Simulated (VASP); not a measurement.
# CdS (Greenockite) (P6_3mc) in VASP: a series of runs, part 2 of 2

VASP 6.6.1. The steps go on from the part before.

### Step 3. Single point, PBEsol+D4

This run uses another cell than the first one, of 24.24 Å³/atom, 1.006 times its volume.

Input file INCAR:

```
ALGO = Normal
EDIFF = 1E-6
ENCUT = 520
GGA = PS
ISIF = 2
ISMEAR = -1
IVDW = 13
LASPH = T
LCHARG = F
LREAL = F
LWAVE = F
NBANDS = 26
NELM = 100
PREC = Accurate
SIGMA = 0.05
```

Input file KPOINTS:

```
k-points
0
Gamma
  7 7 4
```

Input file POSCAR:

```
CdS
1.0
    4.0967002707      0.0000000000      0.0000000000
   -2.0483501354      3.5478465061      0.0000000000
    0.0000000000      0.0000000000      6.6713255074
Cd S
2 2
Direct
    0.6666666667      0.3333333333      0.4994586301
    0.3333333333      0.6666666667     -0.0005413699
    0.6666666667      0.3333333333      0.8755413699
    0.3333333333      0.6666666667      0.3755413699
```

Potentials or basis: VASP PAW PBE potentials, release 64 (Cd, S).

The run is started by

```bash
$ cat potpaw_PBE.64/Cd/POTCAR potpaw_PBE.64/S/POTCAR > POTCAR
$ mpirun -np 1 vasp_std > vasp.out
```

OUTCAR:

```text
EDIFF = 1E-6
   ENCUT = 520
   GGA = PS
   ISIF = 2
   ISMEAR = -1
   IVDW = 13
   LASPH = T
   LREAL = F
   NELM = 100
   PREC = Accurate

 ion  position               nearest neighbor table
   1  0.667  0.333  0.499-   4 2.51   4 2.51   4 2.51   3 2.51
   2  0.333  0.667  0.999-   3 2.51   3 2.51   3 2.51   4 2.51
   3  0.667  0.333  0.876-   2 2.51   2 2.51   2 2.51   1 2.51
   4  0.333  0.667  0.376-   1 2.51   1 2.51   1 2.51   2 2.51

  LATTYP: Found a hexagonal cell.
 ALAT       =     4.0967002707
 C/A-ratio  =     1.6284631695

  Lattice vectors:

 A1 = (   4.0967002707,   0.0000000000,   0.0000000000)
 A2 = (  -2.0483501354,   3.5478465061,   0.0000000000)
 A3 = (   0.0000000000,   0.0000000000,   6.6713255074)

Analysis of symmetry for initial positions (statically):
=====================================================================
 Subroutine PRICEL returns:
 Original cell was already a primitive cell.

 Routine SETGRP: Setting up the symmetry group for a
 hexagonal supercell.

 Subroutine GETGRP returns: Found 12 space group operations
 (whereof  6 operations were pure point group operations)
 out of a pool of 24 trial point group operations.

The static configuration has the point symmetry C_3v.
 The point group associated with its full space group is C_6v.

Analysis of symmetry for dynamics (positions and initial velocities):
=====================================================================
 Subroutine PRICEL returns:
 Original cell was already a primitive cell.

 Routine SETGRP: Setting up the symmetry group for a
 hexagonal supercell.

 Subroutine GETGRP returns: Found 12 space group operations
 (whereof  6 operations were pure point group operations)
 out of a pool of 24 trial point group operations.

The dynamic configuration has the point symmetry C_3v.
 The point group associated with its full space group is C_6v.

 Subroutine INISYM returns: Found 12 space group operations
 (whereof  6 operations are pure point group operations),
 and found     1 'primitive' translations

----------------------------------------------------------------------------------------

                                     Primitive cell

  volume of cell :      96.9641

  direct lattice vectors                    reciprocal lattice vectors
     4.096700271  0.000000000  0.000000000     0.244098893  0.140930561  0.000000000
    -2.048350135  3.547846506  0.000000000     0.000000000  0.281861123  0.000000000
     0.000000000  0.000000000  6.671325507     0.000000000  0.000000000  0.149895249

  length of vectors
     4.096700271  4.096700271  6.671325507     0.281861123  0.281861123  0.149895249

  position of ions in fractional coordinates (direct lattice)
     0.666666667  0.333333333  0.499458630
     0.333333333  0.666666667  0.999458630
     0.666666667  0.333333333  0.875541370
     0.333333333  0.666666667  0.375541370

  ion indices of the primitive-cell ions
   primitive index   ion index
                 1           1
                 2           2
                 3           3
                 4           4

----------------------------------------------------------------------------------------

 KPOINTS: k-points

Automatic generation of k-mesh.
 Grid dimensions read from file:
 generate k-points for:    7    7    4

 Generating k-lattice:

  Cartesian coordinates                     Fractional coordinates (reciprocal lattice)
     0.034871270  0.020132937  0.000000000     0.142857143 -0.000000000  0.000000000
     0.000000000  0.040265875  0.000000000     0.000000000  0.142857143  0.000000000
     0.000000000  0.000000000  0.037473812     0.000000000  0.000000000  0.250000000

  Length of vectors
     0.040265875  0.040265875  0.037473812

  Shift w.r.t. Gamma in fractional coordinates (k-lattice)
     0.000000000  0.000000000  0.000000000

 Subroutine IBZKPT returns following result:
 ===========================================

 Found     24 irreducible k-points:

 Following reciprocal coordinates:
            Coordinates               Weight
  0.000000  0.000000  0.000000      1.000000
  0.142857  0.000000  0.000000      6.000000
  0.285714  0.000000  0.000000      6.000000
  0.428571  0.000000  0.000000      6.000000
  0.142857  0.142857  0.000000      6.000000
  0.285714  0.142857  0.000000     12.000000
[... 16 lines left out ...]
  0.428571  0.142857  0.500000      6.000000
  0.285714  0.285714  0.500000      6.000000
   k-points           NKPTS =     24   k-points in BZ     NKDIM =     24   number of bands    NBANDS=     26
   number of dos      NEDOS =    301   number of ions     NIONS =      4
   total plane-waves  NPLWV =  45000
   dimension x,y,z NGX =    30 NGY =   30 NGZ =   50
   dimension x,y,z NGXF=    60 NGYF=   60 NGZF=  100
   ions per type =               2   2
   NGX,Y,Z   is equivalent  to a cutoff of  12.17, 12.17, 12.46 a.u.
   NGXF,Y,Z  is equivalent  to a cutoff of  24.35, 24.35, 24.92 a.u.
 SYSTEM =  unknown system
   PREC   = accura    normal or accurate (medium, high low for compatibility)
   ISTART =      0    job   : 0-new  1-cont  2-samecut
   ICHARG =      2    charge: 1-file 2-atom 10-const
   ISPIN  =      1    spin polarized calculation?
   LNONCOLLINEAR =      F non collinear calculations
   LSORBIT =      F    spin-orbit coupling
   LASPH  =      T    aspherical Exc in radial PAW
   ENCUT  =  520.0 eV  38.22 Ry    6.18 a.u.   7.62  7.62 12.40*2*pi/ulx,y,z
   NELM   =    100;   NELMIN=  2; NELMDL= -5     # of ELM steps
   EDIFF  = 0.1E-05   stopping-criterion for ELM
   LREAL  =      F    real-space projection
   EDIFFG = 0.1E-04   stopping-criterion for IOM
   NSW    =      0    number of steps for IOM
   IBRION =     -1    ionic relax: 0-MD 1-quasi-New 2-CG
   NFREE  =      0    steps in history (QN), initial steepest desc. (CG)
   ISIF   =      2    stress and relaxation
   ISYM   =      2    0-nonsym 1-usesym 2-fastsym
   POTIM  = 0.5000    time-step for ionic-motion
   TEBEG  =    0.0;   TEEND  =   0.0 temperature during run
   PSTRESS=    0.0 pullay stress
   NELECT =      36.0000    total number of electrons
   NUPDOWN=      -1.0000    fix difference up-down
   EMIN   =  10.00;   EMAX   =-10.00  energy-range for DOS
   EFERMI =   0.00;   METHOD = LEGACY
   ISMEAR =    -1;   SIGMA  =   0.05  broadening in eV -4-tet -1-fermi 0-gaus
   EFERMI_NEDOS =   21; number of points for ismear=-14 and -15
   IALGO  =     38    algorithm
   IMIX   =      4    mixing-type and parameters
     AMIX     =   0.40;   BMIX     =  1.00
     AMIX_MAG =   1.60;   BMIX_MAG =  1.00
  volume/ion in A,a.u.               =      24.24       163.59
  Fermi-wavevector in a.u.,A,eV,Ry     =   1.176626  2.223502 18.836584  1.384450
  Thomas-Fermi vector in A             =   2.312987
   LORBIT       =      0    0 simple, 1 ext, 2 COOP (PROOUT), +10 PAW based schemes
   GGA     = PS    functional components
   LHFCALC =     F    Hartree Fock is set to
   AEXX    =    0.0000 exact exchange contribution
   IVDW    =    13    specifies the selected vdW correction
   LEPSILON=     F    determine dielectric tensor
   LRPA    =     F    only Hartree local field effects (RPA)
 non-spin polarized calculation
  energy-cutoff  :      520.00
  volume of cell :       96.96
 maximum number of plane-waves:      2647
   NGX = 15   NGY = 15   NGZ = 25

 number of electron      36.0000013 magnetization

 Free energy of the ion-electron system (eV)
  ---------------------------------------------------
  ext. energy  EPLUGINS =         0.00000000
  ---------------------------------------------------
  free energy    TOTEN  =       -13.61984888 eV

  energy without entropy =      -13.61984861  energy(sigma->0) =      -13.61984875

 E-fermi :   2.0102     XC(G=0):  -9.4797

 val. band max:        1.4137816067   @ k =   0.0000   0.0000   0.0000
 cond. band min:       2.5506661474   @ k =   0.0000   0.0000   0.0000
 fundamental gap:      1.1368845407
 Fermi energy:         2.0102071356

 k-point     1 :       0.0000    0.0000    0.0000
  band No.  band energies     occupation
      1     -11.1228      2.00000
      2     -10.6544      2.00000
      3      -6.3877      2.00000
      4      -6.3772      2.00000
      5      -6.3772      2.00000
      6      -6.2860      2.00000
[... 685 lines left out ...]
     25      10.0380      0.00000
     26      10.0380      0.00000

------------------------ aborting loop because EDIFF is reached ----------------------------------------

  DFT-D4 for vdW energy calculation

  Edisp (eV):   -0.75644

  FORCE on cell =-STRESS in cart. coord.  units (eV):
  Direction    XX          YY          ZZ          XY          YZ          ZX
  --------------------------------------------------------------------------------------
  -------------------------------------------------------------------------------------
  Total       0.25193     0.25193     0.27496    -0.00000    -0.00000     0.00000
  in kB       4.16279     4.16279     4.54324    -0.00000    -0.00000     0.00000
  external pressure =        4.29 kB  Pullay stress =        0.00 kB

 VOLUME and BASIS-vectors are now :
 -----------------------------------------------------------------------------
  energy-cutoff  :      520.00
  volume of cell :       96.96
      direct lattice vectors                 reciprocal lattice vectors
     4.096700271  0.000000000  0.000000000     0.244098893  0.140930561  0.000000000
    -2.048350135  3.547846506  0.000000000     0.000000000  0.281861123  0.000000000
     0.000000000  0.000000000  6.671325507     0.000000000  0.000000000  0.149895249

 POSITION                                       TOTAL-FORCE (eV/Angst)
 -----------------------------------------------------------------------------------
      2.04835      1.18262      3.33205        -0.000000     -0.000000     -0.006087
     -0.00000      2.36523      6.66771         0.000000      0.000000     -0.006087
      2.04835      1.18262      5.84102         0.000000     -0.000000      0.006087
     -0.00000      2.36523      2.50536        -0.000000     -0.000000      0.006087
 -----------------------------------------------------------------------------------
    total drift:                                0.000000      0.000000      0.000503

  FREE ENERGIE OF THE ION-ELECTRON SYSTEM (eV)
  ---------------------------------------------------
  free  energy   TOTEN  =       -14.3762891071 eV

  energy  without entropy=      -14.3762888432  energy(sigma->0) =      -14.37628898
```

OSZICAR:

```text
N       E                     dE             d eps       ncg     rms          rms(c)
DAV:   1     0.247287540080E+03    0.24729E+03   -0.17724E+04  1248   0.128E+03
DAV:   2    -0.747704466217E+00   -0.24804E+03   -0.23970E+03  1326   0.320E+02
DAV:   3    -0.144645479116E+02   -0.13717E+02   -0.13624E+02  1522   0.752E+01
DAV:   4    -0.146121618921E+02   -0.14761E+00   -0.14740E+00  1390   0.734E+00
DAV:   5    -0.146142932271E+02   -0.21313E-02   -0.21311E-02  1486   0.902E-01    0.116E+01
DAV:   6    -0.136511433849E+02    0.96315E+00   -0.17851E+00  1666   0.153E+01    0.906E+00
DAV:   7    -0.136291006970E+02    0.22043E-01   -0.69742E-01  1306   0.457E+00    0.376E+00
DAV:   8    -0.136211743738E+02    0.79263E-02   -0.10007E-01  1320   0.323E+00    0.549E-01
DAV:   9    -0.136198275955E+02    0.13468E-02   -0.15740E-02  1388   0.162E+00    0.166E-01
DAV:  10    -0.136197559378E+02    0.71658E-04   -0.11494E-03  1388   0.381E-01    0.866E-02
DAV:  11    -0.136197968455E+02   -0.40908E-04   -0.15117E-04  1394   0.773E-02    0.676E-02
DAV:  12    -0.136198473075E+02   -0.50462E-04   -0.75957E-05  1278   0.397E-02    0.403E-02
DAV:  13    -0.136198483157E+02   -0.10081E-05   -0.16002E-05  1406   0.214E-02    0.635E-03
DAV:  14    -0.136198488782E+02   -0.56252E-06   -0.15597E-06  1216   0.105E-02
   1 F= -.14376289E+02 E0= -.14376289E+02  d E =-.263904E-06
```

It took 31 s on 1 thread of AMD EPYC 9R45 (Zen 5), shared host; peak memory 0.19 GiB.

What came out:

```yaml
Free_energy: -14.3763 eV
Pressure: 0.4 GPa
Largest_force: 0.006 eV/Å
Band_gap_on_the_k_mesh: 1.14 eV, direct
Dispersion_energy_per_atom: -0.189 eV
```

Forces in eV/Å, atoms in the order of the input:
```
Cd   0.000  0.000 -0.006
Cd   0.000  0.000 -0.006
S    0.000  0.000  0.006
S    0.000  0.000  0.006
```

Caveat: the PAW data sets were made with another functional, which shifts forces and pressure a little.

### Step 4. Single point, PBEsol

This run uses another cell than the first one, of 24.70 Å³/atom, 1.025 times its volume.

Input file INCAR:

```
PREC = Accurate
ENCUT = 520
EDIFF = 1E-7
ISMEAR = -1
SIGMA = 0.05
LREAL = False
LASPH = True
NELM = 80
ALGO = Normal
ISIF = 2
LWAVE = False
LCHARG = True
GGA = PS
LELF = True
LVHAR = True
NBANDS = 26
```

Input file KPOINTS:

```
Automatic mesh
0
Gamma
  7 7 4
```

Input file POSCAR:

```
CdS
1.0
    4.1228904952      0.0000000000      0.0000000000
   -2.0614452476      3.5705279059      0.0000000000
    0.0000000000      0.0000000000      6.7116346754
Cd S
2 2
Direct
    0.6666666667      0.3333333333      0.4994143609
    0.3333333333      0.6666666667     -0.0005856391
    0.6666666667      0.3333333333      0.8755856391
    0.3333333333      0.6666666667      0.3755856391
```

The run is started by

```bash
$ cat potpaw_PBE.64/Cd/POTCAR potpaw_PBE.64/S/POTCAR > POTCAR
$ mpirun -np 1 vasp_std > vasp.out
```

Wall time 43 s (1 thread of AMD EPYC 9R45 (Zen 5), shared host); peak memory 0.2 GiB.

Results (log left out):

```yaml
Free_energy: -13.6319 eV
Pressure: 0.4 GPa
Largest_force: 0.007 eV/Å
Band_gap_on_the_k_mesh: 1.10 eV, direct
```

Forces in eV/Å, atoms in the order of the input:
```
Cd   0.000  0.000 -0.007
Cd   0.000  0.000 -0.007
S    0.000  0.000  0.007
S    0.000  0.000  0.007
```

Levels at points of the mesh, in eV from the valence-band top:
```csv
k point,band 14,band 15,band 16,band 17,band 18,band 19,band 20,band 21,band 22,band 23
"(0.00, 0.00, 0.00)",-0.78,-0.78,-0.05,0.00,0.00,1.10,2.69,6.38,6.38,6.67
"(0.00, 0.00, 0.50)",-2.54,-0.41,-0.41,-0.41,-0.41,2.76,2.76,6.07,6.07,6.74
```

Caveat: the PAW data sets were made with another functional, which shifts forces and pressure a little.

### Step 5. Overview

| level | cell | gap on the mesh (eV) | pressure (GPa) | largest force (eV/Å) |
| --- | --- | --- | --- | --- |
| PBEsol+D3(BJ) | a = 4.088, b = 4.088, c = 6.659 Å, angles 90.0, 90.0, 120.0°, 4 atoms | 1.15 | 0.2 | - |
| PBEsol+D4 | a = 4.097, b = 4.097, c = 6.671 Å, angles 90.0, 90.0, 120.0°, 4 atoms | 1.14 | 0.4 | 0.01 |
| PBEsol | a = 4.123, b = 4.123, c = 6.712 Å, angles 90.0, 90.0, 120.0°, 4 atoms | 1.10 | 0.4 | 0.01 |

Alike in all rows: task single point; potentials or basis VASP PAW PBE potentials, release 64 (Cd, S); no spin polarisation; k mesh 7 × 7 × 4; cutoff (eV) 520; smearing fermi-dirac 0.05 eV.

Caveats: the PAW data sets were made with another functional, which shifts forces and pressure a little; three body term missing (some runs).

Absolute energies hang on the potentials; compare differences alone.

### Step 6. How close it comes

Step 2. A measured gap of CdS is 2.5809 eV (quoted in “Isotope dependence of band-gap energy”, 2008, arxiv:0807.2152); the calculated 1.15 eV misses it by -1.43 eV. So large a miss can be the level of theory's own, or it may mean another phase, state or a wrong row. Spin-orbit coupling on Cd is left out. The value is that of PBEsol+D3(BJ), without temperature or zero-point motion. Semilocal functionals fall short of measured gaps as a rule.

Step 3. A measured gap of CdS is 2.5809 eV (quoted in “Isotope dependence of band-gap energy”, 2008, arxiv:0807.2152); the calculated 1.14 eV misses it by -1.44 eV. So large a miss can be the level of theory's own, or it may mean another phase, state or a wrong row. Spin-orbit coupling on Cd is left out. The value is that of PBEsol+D4, without temperature or zero-point motion. Semilocal functionals fall short of measured gaps as a rule.

Step 4. A measured gap of CdS is 2.5809 eV (quoted in “Isotope dependence of band-gap energy”, 2008, arxiv:0807.2152); the calculated 1.10 eV misses it by -1.48 eV. So large a miss can be the level of theory's own, or it may mean another phase, state or a wrong row. Spin-orbit coupling on Cd is left out. The value is that of PBEsol, without temperature or zero-point motion. Semilocal functionals fall short of measured gaps as a rule.
